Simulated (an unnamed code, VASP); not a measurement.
# Mg2BrCl3: VASP beside the unnamed code

One calculation is typed for both programs; each brings its own data sets and cutoff. How far apart do they land? The cell is invented: As first built, before any earlier steps moved the atoms: it takes the MgCl2 structure with some of its atoms replaced by other elements, volume scaled by an estimate. It may not be a known or stable phase. The cell comes out of the VASP series on this material, whose earlier steps may have relaxed, scaled or displaced it; both programs get it as it stands.

Program: the unnamed code. Level of theory: plane waves, with VASP 6.6.1 beside it; single point at PBE. Results are calculated unless marked as measured.

### 1. The starting structure

Symmetry: P1, No. 1, triclinic system. The conventional cell has a = 6.825 Å, b = 7.121 Å, c = 7.347 Å, α = 65.67°, β = 77.56°, γ = 66.06°. Nearest to Br lie 2 Mg at 2.45 to 2.53 Å. Cl has 2 Mg at 2.43 to 2.47 Å nearest. Nearest to Cl lie 2 Mg at 2.36 to 2.41 Å. Nearest to Cl lie 2 Mg at 2.29 to 2.34 Å. Mg has 3 Cl at 2.34 to 2.47 Å and 1 Br at 2.45 Å nearest. Nearest to Mg lie 3 Cl at 2.29 to 2.43 Å and 1 Br at 2.53 Å. As first built, before any earlier steps moved the atoms: sites of the MgCl2 structure (space group 2) filled with other elements, volume scaled by an estimate. Farther neighbours and most contacts between anions are not listed.

Structure file:

```cif
data_structure
_symmetry_space_group_name_H-M 'P 1'
_symmetry_Int_Tables_number 1
_cell_length_a 6.8251
_cell_length_b 7.3473
_cell_length_c 7.1207
_cell_angle_alpha 65.668
_cell_angle_beta 66.063
_cell_angle_gamma 77.560
_cell_volume 296.87
loop_
_atom_site_label
_atom_site_type_symbol
_atom_site_fract_x
_atom_site_fract_y
_atom_site_fract_z
_atom_site_occupancy
Br1 Br 0.50205 0.50685 0.00140 1
Cl2 Cl 0.78212 0.98432 0.90023 1
Cl3 Cl 0.21557 0.01600 0.10015 1
Cl4 Cl 0.49985 0.99886 0.49556 1
Mg5 Mg 0.49040 0.87243 0.85975 1
Mg6 Mg 0.49288 0.13021 0.14527 1
```

### 2. VASP: single point, PBE

With cell and atoms fixed, the geometry can't cause a difference; cores, projectors, grids and the points listed under the comparison can.

Lines of VASP's logs that name or quote its potential files are left out.

File INCAR:

```
SYSTEM = Mg2BrCl3
PREC = Accurate
ENCUT = 400
EDIFF = 1E-06
NELM = 100
ISMEAR = -1
SIGMA = 0.05
LREAL = .FALSE.
ALGO = Normal
GGA = PE
NBANDS = 22
LORBIT = 11
LWAVE = .FALSE.
LCHARG = .FALSE.
KPAR = 1
NCORE = 1
ISIF = 2
```

File POSCAR:

```
Mg2BrCl3
1.0
    6.8250522344      0.0123374072     -0.0203061969
    1.5694631944      7.1769037554     -0.1079299663
    2.9025531970      2.4592977586      6.0192145089
Br Cl Mg
1 3 2
Direct
    0.5020500000      0.5068460000      0.0013990000
    0.7821230000      0.9843190000      0.9002250000
    0.2155710000      0.0160030000      0.1001490000
    0.4998520000     -0.0011410000      0.4955620000
    0.4904050000      0.8724270000      0.8597500000
    0.4928770000      0.1302090000      0.1452690000
```

File KPOINTS:

```
Automatic mesh
0
Gamma
5 4 5
0 0 0
```

Potentials, in the order of the species: Br, Cl and Mg (PBE family, release 64).

Launch:

```bash
$ mpirun -np 8 vasp_std
```

Numbers of over 12 decimals in the logs are rounded to 6 here.

What it wrote:

```text
[banner, memory and clock lines left out]
running    8 mpi-ranks, on    1 nodes
 distrk:  each k-point on    8 cores,    1 groups
 distr:  one band on    1 cores,    8 groups

 POSCAR found type information on POSCAR BrClMg
 POSCAR found :  3 types and       6 ions
|                                                                             |
|           W    W    AA    RRRRR   N    N  II  N    N   GGGG   !!!           |
|           W    W   A  A   R    R  NN   N  II  NN   N  G    G  !!!           |
|           W    W  A    A  R    R  N N  N  II  N N  N  G       !!!           |
|           W WW W  AAAAAA  RRRRR   N  N N  II  N  N N  G  GGG   !            |
|           WW  WW  A    A  R   R   N   NN  II  N   NN  G    G                |
|           W    W  A    A  R    R  N    N  II  N    N   GGGG   !!!           |
|                                                                             |
|     For optimal performance we recommend to set                             |
|       NCORE = 2 up to number-of-cores-per-socket                            |
|     NCORE specifies how many cores store one orbital (NPAR=cpu/NCORE).      |
|     This setting can greatly improve the performance of VASP for DFT.       |
|     The default, NCORE=1 might be grossly inefficient on modern             |
|     multi-core architectures or massively parallel machines. Do your        |
|     Unfortunately you need to use the default for GW and RPA                |
|     calculations (for HF NCORE is supported but not extensively tested      |
|     yet).                                                                   |
|                                                                             |

 LDA part: xc-table for (Slater+PW92), standard interpolation
|                                                                             |
|           W    W    AA    RRRRR   N    N  II  N    N   GGGG   !!!           |
|           W    W   A  A   R    R  NN   N  II  NN   N  G    G  !!!           |
|           W    W  A    A  R    R  N N  N  II  N N  N  G       !!!           |
|           W WW W  AAAAAA  RRRRR   N  N N  II  N  N N  G  GGG   !            |
|           WW  WW  A    A  R   R   N   NN  II  N   NN  G    G                |
|           W    W  A    A  R    R  N    N  II  N    N   GGGG   !!!           |
|                                                                             |
|     The number of bands has been changed from the values supplied in        |
|     The orbitals not found in the WAVECAR file will be initialized with     |
|     random numbers, which is usually adequate. For correlated               |
|     calculations, however, you should redo the groundstate calculation.     |
|     I found NBANDS = 22. Now, NBANDS = 24.                                  |
|                                                                             |

 POSCAR, INCAR and KPOINTS ok, starting setup
 FFT: planning ... GRIDC
 FFT: planning ... GRID_SOFT
 FFT: planning ... GRID
 WAVECAR not read
 entering main loop
       N       E                     dE             d eps       ncg     rms          rms(c)
DAV:   1     0.208928655893E+03    0.20893E+03   -0.98334E+03  2448   0.825E+02
DAV:   2     0.820851032389E+01   -0.20072E+03   -0.19095E+03  3648   0.175E+02
DAV:   3    -0.203660091417E+02   -0.28575E+02   -0.28452E+02  3232   0.760E+01
DAV:   4    -0.209357223313E+02   -0.56971E+00   -0.56934E+00  3128   0.135E+01
DAV:   5    -0.209467804192E+02   -0.11058E-01   -0.11057E-01  3248   0.191E+00    0.527E+00
DAV:   6    -0.200569291719E+02    0.88985E+00   -0.15689E+00  3016   0.521E+00    0.381E+00
DAV:   7    -0.199663327187E+02    0.90596E-01   -0.42849E-01  3168   0.273E+00    0.229E+00
DAV:   8    -0.199835896491E+02   -0.17257E-01   -0.38339E-02  3192   0.114E+00    0.335E-01
DAV:   9    -0.199839431129E+02   -0.35346E-03   -0.19829E-03  3208   0.242E-01    0.174E-01
DAV:  10    -0.199847879836E+02   -0.84487E-03   -0.88538E-04  3184   0.167E-01    0.544E-02
DAV:  11    -0.199849026996E+02   -0.11472E-03   -0.19775E-04  3176   0.738E-02    0.299E-02
DAV:  12    -0.199849051367E+02   -0.24371E-05   -0.13233E-05  3152   0.197E-02    0.182E-02
DAV:  13    -0.199849103689E+02   -0.52322E-05   -0.10671E-05  3080   0.178E-02    0.529E-03
DAV:  14    -0.199849103756E+02   -0.66523E-08   -0.43790E-07  2432   0.467E-03
   1 F= -.19984910E+02 E0= -.19984910E+02  d E =-.115329E-09
```

OUTCAR, selected parts (step 2):

```text
ion  position               nearest neighbor table
   1  0.502  0.507  0.001-   5 2.45   6 2.53
   2  0.782  0.984  0.900-   6 2.43   5 2.47
   3  0.216  0.016  0.100-   5 2.36   6 2.41
   4  0.500  0.999  0.496-   6 2.29   5 2.34
   5  0.490  0.872  0.860-   4 2.34   3 2.36   1 2.45   2 2.47   6 3.31
   6  0.493  0.130  0.145-   4 2.29   3 2.41   2 2.43   1 2.53   5 3.31

  LATTYP: Found a triclinic cell.
 ALAT       =     6.8250935932
 B/A-ratio  =     1.8426294147
 C/A-ratio  =     1.0765126484
 COS(alpha) =     0.0005288771
 COS(beta)  =     0.2154190313
 COS(gamma) =     0.8556785457

 Subroutine GETGRP returns: Found  1 space group operations
 (whereof  1 operations were pure point group operations)

The static configuration has the point symmetry C_1 .

 Found     51 irreducible k-points:

   k-points           NKPTS =     51   k-points in BZ     NKDIM =     51   number of bands    NBANDS=     24

   dimension x,y,z NGX =    48 NGY =   48 NGZ =   48
   dimension x,y,z NGXF=    96 NGYF=   96 NGZF=   96

   ENCUT  =  400.0 eV  29.40 Ry    5.42 a.u.  11.13 11.98 11.61*2*pi/ulx,y,z

   NELECT =      32.0000    total number of electrons

 k-points in reciprocal lattice and weights: Automatic mesh
   0.00000000  0.00000000  0.00000000       0.010
   0.20000000  0.00000000  0.00000000       0.020
   0.40000000  0.00000000  0.00000000       0.020
  -0.00000000  0.25000000  0.00000000       0.020
   0.20000000  0.25000000  0.00000000       0.020
   0.40000000  0.25000000  0.00000000       0.020
  -0.40000000  0.25000000 -0.00000000       0.020
  -0.20000000  0.25000000  0.00000000       0.020
  -0.00000000  0.50000000  0.00000000       0.010
[...]
-0.40000000 -0.25000000  0.40000000       0.020
  -0.20000000 -0.25000000  0.40000000       0.020

 average (electrostatic) potential at core
       1 -67.1530       2 -97.0088       3 -97.2369       4 -97.4383       5 -43.7273
       6 -43.7718

 E-fermi :  -2.7659

 k-point     1 :       0.0000    0.0000    0.0000
  band No.  band energies     occupation
    ...
     12      -4.6272      2.00000
     13      -4.4238      2.00000
     14      -4.3487      2.00000
     15      -4.1389      2.00000
     16      -3.8920      2.00000
     17       0.7283      0.00000
     18       2.9601      0.00000
     19       3.7627      0.00000
     20       3.8311      0.00000
     21       4.1029      0.00000
    ...

 k-point     2 :       0.2000    0.0000    0.0000
  band No.  band energies     occupation
    ...
     12      -4.6341      2.00000
     13      -4.5365      2.00000
     14      -4.3519      2.00000
     15      -4.1489      2.00000
     16      -3.8884      2.00000
     17       0.9041      0.00000
     18       2.9603      0.00000
     19       3.7488      0.00000
     20       3.8239      0.00000
     21       3.9977      0.00000
    ...

 k-point     3 :       0.4000    0.0000    0.0000
  band No.  band energies     occupation
    ...
     12      -4.6696      2.00000
     13      -4.6195      2.00000
     14      -4.3656      2.00000
     15      -4.1632      2.00000
     16      -3.8826      2.00000
     17       1.2171      0.00000
     18       3.0270      0.00000
     19       3.3898      0.00000
     20       3.6478      0.00000
     21       3.8728      0.00000
    ...

  Total       -1.4240754     -0.2535711      0.2949962     -0.2503762     -0.6305380      0.3466249
  in kB       -7.6855019     -1.3684816      1.5920460     -1.3512392     -3.4029106      1.8706779
  external PRESSURE =      -2.4873125 kB  Pullay stress =       0.0000000 kB

  energy-cutoff  :      400.00
  volume of cell :      296.87
      direct lattice vectors                 reciprocal lattice vectors
     6.825052234  0.012337407 -0.020306197     0.146408367 -0.032876664 -0.057167687
     1.569463194  7.176903755 -0.107929966    -0.000418362  0.138578897 -0.056418068
     2.902553197  2.459297759  6.019214509     0.000486416  0.002373934  0.164930148

 POSITION                                       TOTAL-FORCE (eV/Angst)
 -----------------------------------------------------------------------------------
      4.22605      3.64722     -0.05648        -0.019616     -0.367200      0.139248
      9.49583      9.28793      5.29653        -0.579410      0.094011      0.123081
      1.78709      0.36381      0.59671         0.189370      0.115698      0.018550
      6.41758      8.39362      2.86494         0.101250      0.006177      0.262306
      7.21175      8.38176      5.07090         0.410047      0.427957      0.013913
      3.98992      1.29784      0.85034        -0.101642     -0.276642     -0.557097
 -----------------------------------------------------------------------------------
    total drift:                                0.000223     -0.000124     -0.000258

  FREE ENERGIE OF THE ION-ELECTRON SYSTEM (eV)
  ---------------------------------------------------
  free  energy   TOTEN  =       -19.9849103756 eV

  energy  without entropy=      -19.9849103755  energy(sigma->0) =      -19.98491038

 total charge
# of ion       s       p       d       tot
------------------------------------------
    1        1.595   3.336   0.003   4.933
    2        1.594   3.547   0.000   5.141
    3        1.594   3.563   0.000   5.157
    4        1.584   3.612   0.000   5.196
    5        0.142   0.130   0.043   0.315
    6        0.141   0.128   0.042   0.311
--------------------------------------------------
tot          6.650  14.317   0.087  21.054

[... 3 further parts left out ...]
```

Spin-orbit coupling is off here; it would split degenerate levels, and it lifts a valence top of Br p states by about 0.1 eV.

### 3. The unnamed code: single point, PBE

The unnamed code runs on its default PAW (the set named soft_2) files.

The same cell, functional, mesh and smearing now go to the unnamed code, which takes its cutoff from its data sets.

File input.yaml:

```yaml
crystal:
  lattice:
    - [6.8250522344, 0.0123374072, -0.0203061969]
    - [1.5694631944, 7.1769037554, -0.1079299663]
    - [2.902553197, 2.4592977586, 6.0192145089]
  atoms:
    - { symbol: Br, position: [0.50205, 0.506846, 0.001399] }
    - { symbol: Cl, position: [0.782123, 0.984319, 0.900225] }
    - { symbol: Cl, position: [0.215571, 0.016003, 0.100149] }
    - { symbol: Cl, position: [0.499852, -0.001141, 0.495562] }
    - { symbol: Mg, position: [0.490405, 0.872427, 0.85975] }
    - { symbol: Mg, position: [0.492877, 0.130209, 0.145269] }
hamiltonian:
  xc: pbe
  pseudopotentials: { kind: paw }
kpoints:
  mp_grid: { grid: [5, 4, 5] }
scf:
  occupations: { method: fermi_dirac, width: 0.05 }
  n_extra_bands: 5
output:
  forces: true
  stress: true
  eigenvalues: true
  write_density: true
  write_potential: true
  elf: true
  volumetric_format: npy
```

Launch:

```bash
$ dft run input.yaml --threads 4 --pin off --max-ram 9216MiB --backend cpu --events-out ev --progress --plain --runs-dir out
```

What it wrote:

```text
scf.n_extra_bands = 5 over 24 filled bands (N_el = 48.0): the run solves 29 bands
Engine: dft, aarch64-unknown-linux-gnu
Pseudopotentials: kind: paw
Pseudopotential: Br, paw, valence charge 7, recommended cutoff 420 eV (normal), Br.paw
Pseudopotential: Cl, paw, valence charge 7, recommended cutoff 420 eV (normal), Cl.paw
Pseudopotential: Mg, paw, valence charge 10, recommended cutoff 420 eV (normal), Mg.paw
Functional definition: PBE
  parameter kappa = 0.804
  parameter beta = 0.066725
  exchange = pbe_x(kappa = kappa, mu = beta*pi^2/3)
  correlation = pbe_c(beta = beta)
Crystal: 6 atoms, lattice volume = 296.873 Å³
Basis set: ecut = 420 eV, 5819 PW (Γ), exchange–correlation on 96×100×96 points (8 copies of the dense FFT grid, shifted against one another)
Bands: 29, of which v1, the nominal top of the filled ones, is band 24 counted from 1 (23 counted from 0)
Symmetry: 1 space group operations
Space group: P1 (ITA 1), of the structure as read, at distance tolerance 6.7e-5 Å
k-points: 51 of 100 (time reversal used)
Non-local potential: Br, projectors of the file, l = 0: 2, l = 1: 2, l = 2: 2
Non-local potential: Cl, projectors of the file, l = 0: 2, l = 1: 2, l = 2: 2
Non-local potential: Mg, projectors of the file, l = 0: 3, l = 1: 2, l = 2: 1
PAW form: soft (Blöchl's): semilocal exchange-correlation on the pseudo side does not see the compensation charge
PAW one-centre angular grid: Br, 110 points (default); XC on 64 Gauss nodes
PAW one-centre angular grid: Cl, 110 points (default); XC on 64 Gauss nodes
PAW one-centre angular grid: Mg, 110 points (default); XC on 64 Gauss nodes
Initial density: superposition of atomic densities (neutral atoms: chi_scale 0, normalization atom), corrected by the library's trained network
Initial wavefunctions: pseudopotential atomic-orbital guess
Functional: x = pbe(κ = 0.804, μ = 0.219515), c = pbe(β = 0.066725)
SCF iter   1: F=—  HF=-9879.118271 eV  |F-HF|=—  |Δ(HF+E_count)|=         —  Δρ=7.41e-4  dr2=5.56e-3  ethr=1.77e-3  ⟨swp⟩=10.4  Hψ=8249  notcnv=0
preconditioner: auto → Resta (q_TF=auto, 2.014 Å⁻¹)  ε∞=2.2  [insulator: Δε(μ)=4.635 eV  Ē_g=11.133 eV  σ=0.050 eV  W_gap=1.00  n_scr=40 (ndim 8)  ℏωp=12.2 eV  f_vac=0.431  D(μ)=0.00/eV (n_scr^D=0)  ε∞_Penn≈2.2  vacuum switching on, ρ_ref=9.0e-3 e/Å³]
SCF iter   2: F=—  HF=-9879.122256 eV  |F-HF|=—  |Δ(HF+E_count)|=   3.99e-3  Δρ=3.56e-4  dr2=7.49e-4  ethr=1.16e-5  ⟨swp⟩=3.0  Hψ=3222  notcnv=0  defer=51
SCF iter   3: F=—  HF=-9879.123908 eV  |F-HF|=—  |Δ(HF+E_count)|=   1.65e-3  Δρ=1.64e-4  dr2=1.79e-4  ethr=1.56e-6  ⟨swp⟩=2.3  Hψ=2200  notcnv=0  defer=51
SCF iter   4: F=—  HF=-9879.124262 eV  |F-HF|=—  |Δ(HF+E_count)|=   3.54e-4  Δρ=3.52e-5  dr2=5.36e-6  ethr=3.74e-7  ⟨swp⟩=2.0  Hψ=2211  notcnv=0  defer=51
SCF iter   5: F=—  HF=-9879.124211 eV  |F-HF|=—  |Δ(HF+E_count)|=   5.15e-5  Δρ=1.12e-5  dr2=3.65e-7  ethr=1.12e-8  ⟨swp⟩=2.4  Hψ=2292  notcnv=0  defer=51
SCF iter   6: F=-9879.124210 eV  HF=-9879.124210 eV  |F-HF|=1.02e-10  |Δ(HF+E_count)|=   4.89e-8  Δρ=2.16e-6  dr2=1.60e-8  ethr=2.08e-10  ⟨swp⟩=18.0  Hψ=12756  notcnv=0
SCF 1 converged in 6 iterations: F = -9879.124210 eV  dr2 = 1.60e-8
  greatest PAW one-centre occupation: 1.000 electrons in one spin orbital (limit 2), on the Mg atom at site 4 (counted from 0), in its partial waves of l = 0
WARN: The output density's exchange-correlation potential varies sharply where the density is thin. Do not read a vacuum level from v_tot or v_xc, or from such a field of the output density. On a cell that repeats whose density bears no net charge and no dipole along the vacuum's axis use v_es (v_loc + v_h of the components); under efield.dipole_correction with no amplitude use v_es + v_field, which holds any externa [...]
SCF converged after 6 iterations
Free energy (F): -9879.124210 eV
Harris-Foulkes:  -9879.124210 eV  (|F-HF|=1.02e-10)
Internal energy: -9879.124210 eV  (E = F + TS)
E sigma→0 (E₀):  -9879.124210 eV
Fermi energy:    -0.507116 eV
--- Per-component energies (eV) ---
  E_band       = -1056.185112
  E_kinetic    = 768.866883
  E_local      = -6798.083687  (includes V_loc(G=0)·N_el)
  E_nonlocal   = 346.089439
  E_hartree    = 2615.322304
  E_xc         = -644.004727
  E_vxc        = -544.312774  (∫ρ·V_xc dr)
  E_paw        = -4809.937028  (= ΣΔE_a)
  E_vpaw       = -59.392239  (= ΣTr[D̂ρ^β])
  E_aug_tail   = 0.000261  (compensation charges beyond the density's cutoff)
  E_ewald      = -1357.377656
  E_smearing   = -0.000000  (= −TS)
  E_closure    = 0.000000  (closes the sum)
  Σ components = -9879.124210   (vs F -9879.124210, Δ=0.00e0)
--- Forces (eV/Å), atoms counted from 1 ---
  atom   1  Br    -0.01903257    -0.36671966     0.13921507
  atom   2  Cl    -0.56233667     0.08951679     0.11639339
  atom   3  Cl     0.17221172     0.11976592     0.02580838
  atom   4  Cl     0.10137257     0.00581345     0.26153493
  atom   5  Mg     0.40476244     0.41440115     0.00849889
  atom   6  Mg    -0.09698546    -0.26278935    -0.55144771
  max |Σ_I F_I| component: 1.17e-5 eV/Å
--- Stress (GPa, compression-positive) ---
       -0.695859      -0.125405       0.198656
       -0.125405      -0.045744      -0.329327
        0.198655      -0.329328       0.248155
  P = ⅓ Tr σ = -0.1645 GPa (-1.645 kbar)
--- Band table (eV; the first three rows and the last of 51) ---
  k-point 0: bands = [... 20 lower, -3.4393, -3.3643, -3.1517, -2.9050, 1.7273, 3.9466, 4.7387, 4.8099, ... 1 higher]
  k-point 1: bands = [... 20 lower, -3.4697, -3.3574, -3.1570, -2.9561, 2.0295, 4.1290, 4.6400, 4.7250, ... 1 higher]
  k-point 2: bands = [... 20 lower, -3.5295, -3.3352, -3.1682, -3.0298, 2.6763, 4.0652, 4.3440, 4.7730, ... 1 higher]
  k-point 50: bands = [... 20 lower, -3.6541, -3.4079, -3.0644, -2.9506, 2.4778, 3.9600, 4.2846, 4.5861, ... 1 higher]
```

The job ended after 10 s (4 threads of Arm Neoverse V2, shared host; peak memory 0.74 GiB; 40 s of CPU time).

In the SCF lines HF is the Harris–Foulkes energy and dr2 the Hartree energy of the density residual, in eV; the loop may stop once dr2 is under the threshold and the program's other checks hold. Hψ counts applications of the Hamiltonian.

The run ends at a pressure of -0.16 GPa, with forces up to 0.62 eV/Å.

### 4. Comparison

Known differences besides the PAW data sets themselves: the data sets hold 48 valence electrons in the unnamed code (default PAW (the set named soft_2) files) and 32 in VASP; the cutoff is 420 eV in the unnamed code and 400 eV in VASP; VASP leaves aspherical gradient terms in its spheres out (LASPH is not set), the unnamed code keeps them. Total energies have different zeros and are not compared.

The two programs side by side:

```csv
quantity,unnamed code,VASP,difference
pressure (GPa),-0.16,-0.25,+0.08
gap on the k mesh (eV),4.623,4.611,+0.012
```

Forces (eV/Å; atoms numbered as in POSCAR):

```csv
atom,"unnamed code x, y, z","VASP x, y, z"
Br1,"-0.019, -0.367, 0.139","-0.020, -0.367, 0.139"
Cl2,"-0.562, 0.090, 0.116","-0.579, 0.094, 0.123"
Cl3,"0.172, 0.120, 0.026","0.189, 0.116, 0.019"
Cl4,"0.101, 0.006, 0.262","0.101, 0.006, 0.262"
Mg5,"0.405, 0.414, 0.008","0.410, 0.428, 0.014"
Mg6,"-0.097, -0.263, -0.551","-0.102, -0.277, -0.557"
```

The forces differ by 8.2 meV/Å r.m.s., which is 2.9 % of the r.m.s. force of 0.28 eV/Å (both taken over all components).

### 5. What came out

```
r.m.s. force difference (single point, PBE) : 2.9 % of the r.m.s. force
```

In words: The r.m.s. force difference is 2.9 % of the r.m.s. force (single point, PBE), at about the 3 % picked in this series as the mark of a large difference. Differences of this kind measure data sets and numerical settings, not the functional's error against experiment.

[Lines on the potential files, build, host, timing and source positions are cut from VASP's logs without a mark.]

[Logs are printed without paths, hosts, clocks, repeated set-up lines and the standing remarks that a program may print on its own settings, such as how far it seeks lower states.]

[Hosts, paths, dates, database ids (printed as entryN), source tags and the programs' standing remarks are cut or masked in the printed files.]
